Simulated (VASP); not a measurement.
# MgF2: NMR shieldings, part 3 of 3

Aim: NMR shielding tensors and field gradients of MgF2. The cell has space group Pa-3. The start is a cell from a database of measured crystal structures.

VASP 6.6.1, plane waves and PAW; the level of theory is named at each step.

So far. Step 2 (Ground state): The cell has a gap of 7.60 eV on this mesh and a pressure of +9.0 GPa, which holds the misfit of the given cell and coordinates with this functional, and any error of cutoff, mesh and data sets.

### 3. Shielding tensors (continued)

Level of this step: chemical shifts by linear response (GIPAW), LDA; plane waves and PAW (Mg, F) (VASP).

Parts of OUTCAR (step 3):

```text
 Found     11 irreducible k-points:

   NELECT =      64.0000    total number of electrons

  Total        4.9356103      4.9356103      4.9356103     -0.0000000      0.0000000      0.0000000
  in kB       73.2520995     73.2520995     73.2520995     -0.0000000      0.0000000      0.0000000
  external PRESSURE =      73.2520995 kB  Pullay stress =       0.0000000 kB

 POSITION                                       TOTAL-FORCE (eV/Angst)
 -----------------------------------------------------------------------------------
      0.00000      2.38075      2.38075         0.000000     -0.000000     -0.000000
      2.38075      2.38075      0.00000         0.000000     -0.000000     -0.000000
      2.38075      0.00000      2.38075         0.000000     -0.000000     -0.000000
      0.00000      0.00000      0.00000         0.000000     -0.000000     -0.000000
      1.64319      0.73756      4.02394        -0.035796      0.035796     -0.035796
      0.73756      4.02394      1.64319         0.035796     -0.035796     -0.035796
      4.02394      1.64319      0.73756        -0.035796     -0.035796      0.035796
      3.11831      3.11831      3.11831         0.035796      0.035796      0.035796
      3.11831      4.02394      0.73756         0.035796     -0.035796      0.035796
      4.02394      0.73756      3.11831        -0.035796      0.035796      0.035796
      0.73756      3.11831      4.02394         0.035796      0.035796     -0.035796
      1.64319      1.64319      1.64319        -0.035796     -0.035796     -0.035796
 -----------------------------------------------------------------------------------
    total drift:                                0.000000     -0.000000      0.000000

 Electric field gradients after diagonalization (V/A^2)
 (convention: |V_zz| > |V_xx| > |V_yy|)
----------------------------------------------------------------------
 ion       V_xx      V_yy      V_zz     asymmetry (V_yy - V_xx)/ V_zz
----------------------------------------------------------------------
   1      -6.361    -6.361    12.722       0.000
   2      -6.361    -6.361    12.722       0.000
   3      -6.361    -6.361    12.722       0.000
   4      -6.361    -6.361    12.722       0.000
   5      22.912    22.912   -45.825       0.000
   6      22.912    22.912   -45.825       0.000
   7      22.912    22.912   -45.825       0.000
   8      22.912    22.912   -45.825       0.000
   9      22.912    22.912   -45.825       0.000
  10      22.912    22.912   -45.825       0.000
  11      22.912    22.912   -45.825       0.000
  12      22.912    22.912   -45.825       0.000
----------------------------------------------------------------------

  ORBITAL MAGNETIC SUSCEPTIBILITY, excluding core contribution
 -------------------------------------------------------------
  Approximate magnetic susceptibility, pGv (10^-6 cm^3/mole)
     1        -58.866600          0.000000          0.000000
     2         -0.000000        -58.866600          0.000000
     3          0.000000          0.000000        -58.866600
 -------------------------------------------------------------
  Approximate magnetic susceptibility, vGv (10^-6 cm^3/mole)
     1        -62.608980          0.000000         -0.000000
     2          0.000000        -62.608980          0.000000
     3         -0.000000          0.000000        -62.608980

  CSA tensor (J. Mason, Solid State Nucl. Magn. Reson. 2, 285 (1993))
  for chemical shielding  (including the isotropic core contribution)

  BDIR labels direction of applied magnetic field (i.e. B0)
  For BDIR==1, B0 along x-axis, etc.
  Induced field listed along cartesian directions for each BDIR
 ------------------------------------------------------------------------------------------
                 EXCLUDING G=0 CONTRIBUTION              INCLUDING G=0 CONTRIBUTION
 ------------------------------------------------------------------------------------------
  ion  BDIR            X           Y           Z                X           Y           Z
          (   iso_shield        span        skew ) (   iso_shield        span        skew )
 ------------------------------------------------------------------------------------------
    1     1     549.5863      5.1801     -4.9443         559.2428      5.1801     -4.9443
          2       4.9443    549.5863      5.1801           4.9443    559.2428      5.1801
          3      -5.1801      4.9443    549.5863          -5.1801      4.9443    559.2428
          (     549.5863     15.1866     -1.0000 ) (     559.2428     15.1866     -1.0000 )

    2     1     549.5863      5.1801      4.9443         559.2428      5.1801      4.9443
          2       4.9443    549.5863     -5.1801           4.9443    559.2428     -5.1801
          3       5.1801     -4.9443    549.5863           5.1801     -4.9443    559.2428
          (     549.5863     15.1866     -1.0000 ) (     559.2428     15.1866     -1.0000 )

    3     1     549.5863     -5.1801      4.9443         559.2428     -5.1801      4.9443
          2      -4.9443    549.5863      5.1801          -4.9443    559.2428      5.1801
          3       5.1801      4.9443    549.5863           5.1801      4.9443    559.2428
          (     549.5863     15.1866     -1.0000 ) (     559.2428     15.1866     -1.0000 )

    4     1     549.5863     -5.1801     -4.9443         559.2428     -5.1801     -4.9443
          2      -4.9443    549.5863     -5.1801          -4.9443    559.2428     -5.1801
          3      -5.1801     -4.9443    549.5863          -5.1801     -4.9443    559.2428
          (     549.5863     15.1866     -1.0000 ) (     559.2428     15.1866     -1.0000 )

    5     1     305.2174      1.1431     -0.5210         314.8739      1.1431     -0.5210
          2       0.5210    305.2174      1.1431           0.5210    314.8739      1.1431
          3      -1.1431      0.5210    305.2174          -1.1431      0.5210    314.8739
          (     305.2174      2.4960     -1.0000 ) (     314.8739      2.4960     -1.0000 )

    6     1     305.2174      1.1431      0.5210         314.8739      1.1431      0.5210
          2       0.5210    305.2174     -1.1431           0.5210    314.8739     -1.1431
          3       1.1431     -0.5210    305.2174           1.1431     -0.5210    314.8739
          (     305.2174      2.4960     -1.0000 ) (     314.8739      2.4960     -1.0000 )

    7     1     305.2174     -1.1431      0.5210         314.8739     -1.1431      0.5210
          2      -0.5210    305.2174      1.1431          -0.5210    314.8739      1.1431
          3       1.1431      0.5210    305.2174           1.1431      0.5210    314.8739
          (     305.2174      2.4960     -1.0000 ) (     314.8739      2.4960     -1.0000 )

    8     1     305.2174     -1.1431     -0.5210         314.8739     -1.1431     -0.5210
          2      -0.5210    305.2174     -1.1431          -0.5210    314.8739     -1.1431
          3      -1.1431     -0.5210    305.2174          -1.1431     -0.5210    314.8739
          (     305.2174      2.4960     -1.0000 ) (     314.8739      2.4960     -1.0000 )

    9     1     305.2174      1.1431     -0.5210         314.8739      1.1431     -0.5210
          2       0.5210    305.2174      1.1431           0.5210    314.8739      1.1431
          3      -1.1431      0.5210    305.2174          -1.1431      0.5210    314.8739
          (     305.2174      2.4960     -1.0000 ) (     314.8739      2.4960     -1.0000 )

   10     1     305.2174      1.1431      0.5210         314.8739      1.1431      0.5210
          2       0.5210    305.2174     -1.1431           0.5210    314.8739     -1.1431
          3       1.1431     -0.5210    305.2174           1.1431     -0.5210    314.8739
          (     305.2174      2.4960     -1.0000 ) (     314.8739      2.4960     -1.0000 )

   11     1     305.2174     -1.1431      0.5210         314.8739     -1.1431      0.5210
          2      -0.5210    305.2174      1.1431          -0.5210    314.8739      1.1431
          3       1.1431      0.5210    305.2174           1.1431      0.5210    314.8739
          (     305.2174      2.4960     -1.0000 ) (     314.8739      2.4960     -1.0000 )

   12     1     305.2174     -1.1431     -0.5210         314.8739     -1.1431     -0.5210
          2      -0.5210    305.2174     -1.1431          -0.5210    314.8739     -1.1431
          3      -1.1431     -0.5210    305.2174          -1.1431     -0.5210    314.8739
          (     305.2174      2.4960     -1.0000 ) (     314.8739      2.4960     -1.0000 )
 ------------------------------------------------------------------------------------------

[... 9 parts as in an earlier step ...]

[... 1 further part left out ...]
```

Numbers from this step:

```yaml
free_energy_toten: -69.5409 eV
fermi_energy: 0.1206 eV
pressure: 7.325 GPa
gap_on_the_k_mesh: 7.581 eV
least_direct_gap_on_the_k_mesh: 7.581 eV
```

Valence and core; the G = 0 term is that of a spherical sample. NMR shielding, by row:

```csv
atom,isotropic shielding (ppm),span (ppm),skew,isotropic shielding without the G = 0 term (ppm)
Mg1,559.2,15.19,-1,549.6
Mg2,559.2,15.19,-1,549.6
Mg3,559.2,15.19,-1,549.6
Mg4,559.2,15.19,-1,549.6
F5,314.9,2.496,-1,305.2
F6,314.9,2.496,-1,305.2
F7,314.9,2.496,-1,305.2
F8,314.9,2.496,-1,305.2
F9,314.9,2.496,-1,305.2
F10,314.9,2.496,-1,305.2
F11,314.9,2.496,-1,305.2
F12,314.9,2.496,-1,305.2
```

Ordered as |Vzz| ≥ |Vxx| ≥ |Vyy|, the program's way. Electric field gradients, by row:

```
atom  Vxx (V/Å²)  Vyy (V/Å²)  Vzz (V/Å²)  asymmetry
 Mg1      -6.361      -6.361       12.72          0
 Mg2      -6.361      -6.361       12.72          0
 Mg3      -6.361      -6.361       12.72          0
 Mg4      -6.361      -6.361       12.72          0
  F5       22.91       22.91      -45.83          0
  F6       22.91       22.91      -45.83          0
  F7       22.91       22.91      -45.83          0
  F8       22.91       22.91      -45.83          0
  F9       22.91       22.91      -45.83          0
 F10       22.91       22.91      -45.83          0
 F11       22.91       22.91      -45.83          0
 F12       22.91       22.91      -45.83          0
```

### 4. Outcome

```
Mg, isotropic shielding : 559.2 ppm
F, isotropic shielding  : 314.9 ppm
```

In words: At LDA the isotropic shieldings are Mg 559.2 ppm; F 314.9 ppm. The widest tensor is that of Mg1, with a span (largest less smallest principal value) of 15.2 ppm. The largest field gradient is Vzz = -45.8 V/Å² at F5. Shifts were not obtained, since a shift is the shielding of a reference compound, computed alike, less these values. The G = 0 term is the part set by the sample's shape, taken here for a sphere. No finer mesh was run, so convergence in it isn't shown. The cell has space group Pa-3. The given cell is kept, although it stands at +7.3 GPa at LDA and ENCUT = 520 eV, which holds the mismatch of the given cell with this functional, any error of the entry itself and any basis-set error. The atoms weren't relaxed and carry forces of up to 0.062 eV/Å at LDA in the first shielding run, so the numbers belong to the given coordinates, and a relaxation would change them.

Run times and hardware (VASP, LDA, MgF2, 12 atoms, k-mesh 4×4×4, cutoff 520 eV), all on 4 MPI ranks of Intel Xeon Platinum 8259CL at 2.50GHz (Skylake/Cascade Lake), shared host:

| run | wall time |
| --- | --- |
| SCF | 12 s |
| NMR shieldings and field gradients | 6.5 min |

[Lines on the potential files, build, host, timing and source positions are cut from VASP's logs without a mark.]

[Logs are printed without paths, hosts, clocks, repeated set-up lines and the standing remarks that a program may print on its own settings, such as how far it seeks lower states.]

[Hosts, paths, dates, database ids (printed as entryN), source tags and the programs' standing remarks are cut or masked in the printed files.]
